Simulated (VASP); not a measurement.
# TiFe (Pm-3m) in VASP: further runs, part 2 of 2

VASP 6.6.1. The steps go on from the part before.

### 3 Single point, PBEsol, collinear spin, ferromagnetic start

INCAR reads:

```
SYSTEM = TiFe
PREC = Accurate ; ENCUT = 520
EDIFF = 1E-7 ; ISMEAR = -1
SIGMA = 0.1 ; LREAL = .FALSE.
LASPH = .TRUE. ; NELM = 150
ALGO = Normal ; ISIF = 2
LWAVE = .FALSE. ; LCHARG = .FALSE.
ISPIN = 2 ; MAGMOM = 0 4.5
LORBIT = 11 ; LMAXMIX = 4
GGA = PS ; NBANDS = 21
```

KPOINTS reads:

```
Automatic mesh
0
G
  10 10 10
  0 0 0
```

POSCAR reads:

```
TiFe
1.0
    2.9760000000      0.0000000000      0.0000000000
    0.0000000000      2.9760000000      0.0000000000
    0.0000000000      0.0000000000      2.9760000000
Ti Fe
1 1
Direct
    0.5000000000      0.5000000000      0.5000000000
    0.0000000000      0.0000000000      0.0000000000
```

Potentials or basis: VASP PAW PBE potentials, release 64 (Ti_sv, Fe).

Command:

```bash
$ cat potpaw_PBE.64/Ti_sv/POTCAR potpaw_PBE.64/Fe/POTCAR > POTCAR
$ mpirun -np 1 vasp_std > vasp.out
```

OUTCAR:

```text
SYSTEM = TiFe
   PREC = Accurate
   ENCUT = 520
   EDIFF = 1E-7
   ISMEAR = -1
   LREAL = .FALSE.
   LASPH = .TRUE.
   NELM = 150
   ISIF = 2
   ISPIN = 2
   LORBIT = 11
   GGA = PS

 ion  position               nearest neighbor table
   1  0.500  0.500  0.500-   2 2.58   2 2.58   2 2.58   2 2.58   2 2.58   2 2.58   2 2.58   2 2.58

   2  0.000  0.000  0.000-   1 2.58   1 2.58   1 2.58   1 2.58   1 2.58   1 2.58   1 2.58   1 2.58

  LATTYP: Found a simple cubic cell.
 ALAT       =     2.9760000000

  Lattice vectors:

 A1 = (   2.9760000000,   0.0000000000,   0.0000000000)
 A2 = (   0.0000000000,   2.9760000000,   0.0000000000)
 A3 = (   0.0000000000,   0.0000000000,   2.9760000000)

Analysis of symmetry for initial positions (statically):
=====================================================================
 Subroutine PRICEL returns:
 Original cell was already a primitive cell.

 Routine SETGRP: Setting up the symmetry group for a
 simple cubic supercell.

 Subroutine GETGRP returns: Found 48 space group operations
 (whereof 48 operations were pure point group operations)
 out of a pool of 48 trial point group operations.

The static configuration has the point symmetry O_h .

Analysis of symmetry for dynamics (positions and initial velocities):
=====================================================================
 Subroutine PRICEL returns:
 Original cell was already a primitive cell.

 Routine SETGRP: Setting up the symmetry group for a
 simple cubic supercell.

 Subroutine GETGRP returns: Found 48 space group operations
 (whereof 48 operations were pure point group operations)
 out of a pool of 48 trial point group operations.

The dynamic configuration has the point symmetry O_h .

Analysis of structural, dynamic, and magnetic symmetry:
=====================================================================
 Subroutine PRICEL returns:
 Original cell was already a primitive cell.

 Routine SETGRP: Setting up the symmetry group for a
 simple cubic supercell.

 Subroutine GETGRP returns: Found 48 space group operations
 (whereof 48 operations were pure point group operations)
 out of a pool of 48 trial point group operations.

The overall configuration has the point symmetry O_h .

 Subroutine INISYM returns: Found 48 space group operations
 (whereof 48 operations are pure point group operations),
 and found     1 'primitive' translations

----------------------------------------------------------------------------------------

                                     Primitive cell

  volume of cell :      26.3572

  direct lattice vectors                    reciprocal lattice vectors
     2.976000000  0.000000000  0.000000000     0.336021505  0.000000000  0.000000000
     0.000000000  2.976000000  0.000000000     0.000000000  0.336021505  0.000000000
     0.000000000  0.000000000  2.976000000     0.000000000  0.000000000  0.336021505

  length of vectors
     2.976000000  2.976000000  2.976000000     0.336021505  0.336021505  0.336021505

  position of ions in fractional coordinates (direct lattice)
     0.500000000  0.500000000  0.500000000
     0.000000000  0.000000000  0.000000000

  ion indices of the primitive-cell ions
   primitive index   ion index
                 1           1
                 2           2

----------------------------------------------------------------------------------------

 KPOINTS: Automatic mesh

Automatic generation of k-mesh.
[... 59 lines left out ...]
   ICHARG =      2    charge: 1-file 2-atom 10-const
   ISPIN  =      2    spin polarized calculation?
   LNONCOLLINEAR =      F non collinear calculations
   LSORBIT =      F    spin-orbit coupling
   LASPH  =      T    aspherical Exc in radial PAW
   ENCUT  =  520.0 eV  38.22 Ry    6.18 a.u.   5.53  5.53  5.53*2*pi/ulx,y,z
   NELM   =    150;   NELMIN=  2; NELMDL= -5     # of ELM steps
   EDIFF  = 0.1E-06   stopping-criterion for ELM
   LREAL  =      F    real-space projection
   EDIFFG = 0.1E-05   stopping-criterion for IOM
   NSW    =      0    number of steps for IOM
   IBRION =     -1    ionic relax: 0-MD 1-quasi-New 2-CG
   NFREE  =      0    steps in history (QN), initial steepest desc. (CG)
   ISIF   =      2    stress and relaxation
   ISYM   =      2    0-nonsym 1-usesym 2-fastsym
   POTIM  = 0.5000    time-step for ionic-motion
   TEBEG  =    0.0;   TEEND  =   0.0 temperature during run
   PSTRESS=    0.0 pullay stress
   NELECT =      20.0000    total number of electrons
   NUPDOWN=      -1.0000    fix difference up-down
   EMIN   =  10.00;   EMAX   =-10.00  energy-range for DOS
   EFERMI =   0.00;   METHOD = LEGACY
   ISMEAR =    -1;   SIGMA  =   0.10  broadening in eV -4-tet -1-fermi 0-gaus
   EFERMI_NEDOS =   21; number of points for ismear=-14 and -15
   IALGO  =     38    algorithm
   IMIX   =      4    mixing-type and parameters
     AMIX     =   0.40;   BMIX     =  1.00
     AMIX_MAG =   1.60;   BMIX_MAG =  1.00
  volume/ion in A,a.u.               =      13.18        88.93
  Fermi-wavevector in a.u.,A,eV,Ry     =   1.493202  2.821743 30.336261  2.229652
  Thomas-Fermi vector in A             =   2.605633
   LORBIT       =     11    0 simple, 1 ext, 2 COOP (PROOUT), +10 PAW based schemes
   GGA     = PS    functional components
   LHFCALC =     F    Hartree Fock is set to
   AEXX    =    0.0000 exact exchange contribution
   IVDW    =     0    specifies the selected vdW correction
   LEPSILON=     F    determine dielectric tensor
   LRPA    =     F    only Hartree local field effects (RPA)
 spin polarized calculation
  energy-cutoff  :      520.00
  volume of cell :       26.36
 maximum number of plane-waves:       739
 NGX is ok and might be reduce to    24
   NGX = 11   NGY = 11   NGZ = 11

 number of electron      19.9999999 magnetization      -0.0000908

 number of electron      19.9999999 magnetization       0.0000160

 Free energy of the ion-electron system (eV)
  ---------------------------------------------------
  ext. energy  EPLUGINS =         0.00000000
  ---------------------------------------------------
  free energy    TOTEN  =       -18.17150242 eV

  energy without entropy =      -18.14598509  energy(sigma->0) =      -18.15874375

 E-fermi :   8.0259     XC(G=0): -12.7885

 val. band max:        7.8967431820   @ k =   0.5000   0.1000   0.0000
 cond. band min:       8.0794010426   @ k =   0.4000   0.1000   0.0000
 fundamental gap:      0.1826578606
 Fermi energy:         8.0259013711

 spin component 1

 k-point     1 :       0.0000    0.0000    0.0000
  band No.  band energies     occupation
      1     -48.6306      1.00000
      2     -24.8204      1.00000
      3     -24.8204      1.00000
      4     -24.8204      1.00000
      5       0.6686      1.00000
      6       4.4388      1.00000
[... 565 lines left out ...]
     20      26.2715      0.00000
     21      26.5120      0.00000

 [... further k-points ...]

 spin component 2

 k-point     1 :       0.0000    0.0000    0.0000
  band No.  band energies     occupation
      1     -48.6306      1.00000
      2     -24.8204      1.00000
      3     -24.8204      1.00000
      4     -24.8204      1.00000
      5       0.6685      1.00000
      6       4.4388      1.00000
[... 565 lines left out ...]
     20      26.2715      0.00000
     21      26.5120      0.00000

 [... further k-points ...]
[... 5 lines left out ...]
  --------------------------------------------------------------------------------------
  -------------------------------------------------------------------------------------
  Total       -1.9061893     -1.9061893     -1.9061893      0.0000000      0.0000000      0.0000000
  in kB     -115.8718173   -115.8718173   -115.8718173      0.0000000      0.0000000      0.0000000
  external PRESSURE =    -115.8718173 kB  Pullay stress =       0.0000000 kB

 VOLUME and BASIS-vectors are now :
 -----------------------------------------------------------------------------
  energy-cutoff  :      520.00
  volume of cell :       26.36
      direct lattice vectors                 reciprocal lattice vectors
     2.976000000  0.000000000  0.000000000     0.336021505  0.000000000  0.000000000
     0.000000000  2.976000000  0.000000000     0.000000000  0.336021505  0.000000000
     0.000000000  0.000000000  2.976000000     0.000000000  0.000000000  0.336021505

 POSITION                                       TOTAL-FORCE (eV/Angst)
 -----------------------------------------------------------------------------------
      1.48800      1.48800      1.48800         0.000000      0.000000      0.000000
      0.00000      0.00000      0.00000         0.000000      0.000000      0.000000
 -----------------------------------------------------------------------------------
    total drift:                                0.000000      0.000000     -0.000000

  FREE ENERGIE OF THE ION-ELECTRON SYSTEM (eV)
  ---------------------------------------------------
  free  energy   TOTEN  =       -18.1715024212 eV

  energy  without entropy=      -18.1459850883  energy(sigma->0) =      -18.15874375

 total charge

# of ion       s       p       d       tot
------------------------------------------
    1        2.260   6.194   1.878  10.331
    2        0.504   0.472   6.361   7.337
--------------------------------------------------
tot          2.763   6.666   8.239  17.668

 magnetization (x)

# of ion       s       p       d       tot
------------------------------------------
    1       -0.000   0.000   0.000   0.000
    2       -0.000  -0.000   0.000   0.000
--------------------------------------------------
tot         -0.000  -0.000   0.000   0.000
```

OSZICAR:

```text
N       E                     dE             d eps       ncg     rms          rms(c)
DAV:   1     0.168220720184E+03    0.16822E+03   -0.96320E+03  4896   0.120E+03
DAV:   2    -0.481289975726E+01   -0.17303E+03   -0.16437E+03  4754   0.308E+02
DAV:   3    -0.188114766454E+02   -0.13999E+02   -0.13598E+02  7047   0.845E+01
[... 12 lines left out ...]
DAV:  16    -0.181714976960E+02   -0.22090E-04   -0.15105E-04  7326   0.822E-02    0.164E-02
DAV:  17    -0.181715001861E+02   -0.24901E-05   -0.11392E-05  7634   0.226E-02    0.109E-02
DAV:  18    -0.181715022832E+02   -0.20971E-05   -0.46469E-05  6423   0.500E-02    0.570E-03
DAV:  19    -0.181715024098E+02   -0.12654E-06   -0.17087E-06  6766   0.114E-02    0.281E-03
DAV:  20    -0.181715024212E+02   -0.11401E-07   -0.39467E-07  2562   0.490E-03
   1 F= -.18171502E+02 E0= -.18158744E+02  d E =-.255173E-01  mag=     0.0000
```

stdout:

```text
POSCAR found type information on POSCAR TiFe
 POSCAR found :  2 types and       2 ions
 scaLAPACK will be used
 -----------------------------------------------------------------------------
|                                                                             |
|                                                                             |
|     You enforced a specific xc type in the INCAR file but a different       |
|     I HOPE YOU KNOW WHAT YOU ARE DOING!                                     |
|                                                                             |
 -----------------------------------------------------------------------------

 LDA part: xc-table for (Slater+PW92), standard interpolation
 POSCAR, INCAR and KPOINTS ok, starting setup
 FFT: planning ... GRIDC
 FFT: planning ... GRID_SOFT
 FFT: planning ... GRID
 WAVECAR not read
 entering main loop
```

Run time: 1.7 min. Hardware: 1 thread of Oxide Virtual Turin-like, shared host; peak memory 0.15 GiB.

Results:

```yaml
Free_energy: -18.1715 eV
Pressure: -11.6 GPa
Band_gap_on_the_k_mesh: zero (filled and empty bands overlap)
Net_moment: 0.00 μB per cell
Valence_electrons_inside_the_program's_atomic_spheres: Ti 10.33; Fe 7.34
```

Caveat: the cell stands under tension; the moments typed at the start vanished in this run; the PAW data sets were made with another functional, which shifts forces and pressure a little.

### 4 Single point, BLYP, collinear spin, ferromagnetic start

INCAR reads:

```
AGGAC = 1.0
AGGAX = 1.0
ALDAC = 0.0
ALDAX = 1.0
ALGO = Normal
EDIFF = 1E-6
ENCUT = 520
GGA = B5
ISIF = 2
ISMEAR = -1
ISPIN = 2
LASPH = True
LCHARG = True
LELF = True
LMAXMIX = 4
LORBIT = 11
LREAL = False
LVHAR = True
LWAVE = False
MAGMOM = 0 4.5
NBANDS = 21
NELM = 150
PREC = Accurate
SIGMA = 0.1
```

KPOINTS reads:

```
k-points
0
Gamma
  10 10 10
```

POSCAR is that of step 3.

Command:

```bash
$ cat potpaw_PBE.64/Ti_sv/POTCAR potpaw_PBE.64/Fe/POTCAR > POTCAR
$ mpirun -np 1 vasp_std > vasp.out
```

Wall time 2 min (1 thread of Oxide Virtual Turin-like, shared host); peak memory 0.15 GiB.

It converged, with:

* Free energy: -14.8465 eV
* Pressure: 1.7 GPa
* Band gap on the k mesh: zero (filled and empty bands overlap)
* Net moment: 0.00 μB per cell
* Valence electrons inside the program's atomic spheres: Ti 10.37; Fe 7.38

Levels at points of the mesh, in eV from the Fermi level:
Spin up:
```tsv
k point	band 8	band 9	band 10	band 11	band 12	band 13
(0.00, 0.00, 0.00)	-1.03	-1.03	-1.03	1.24	1.24	2.97
(0.50, 0.00, 0.00)	-1.08	-1.08	-0.60	-0.50	0.81	0.81
(0.50, 0.50, 0.00)	-2.12	0.09	0.47	1.20	1.20	1.61
(0.50, 0.50, 0.50)	-1.81	-1.81	-1.81	0.13	0.13	3.27
```
Spin down:
```csv
k point,band 8,band 9,band 10,band 11,band 12,band 13
"(0.00, 0.00, 0.00)",-1.03,-1.03,-1.03,1.24,1.24,2.97
"(0.50, 0.00, 0.00)",-1.08,-1.08,-0.60,-0.50,0.81,0.81
"(0.50, 0.50, 0.00)",-2.12,0.10,0.47,1.20,1.20,1.61
"(0.50, 0.50, 0.50)",-1.81,-1.81,-1.81,0.13,0.13,3.27
```

Caveat: the moments typed at the start vanished in this run; the PAW data sets were made with another functional, which shifts forces and pressure a little.

The gap in the log of VASP goes by the Fermi energy; the results here count the filled bands.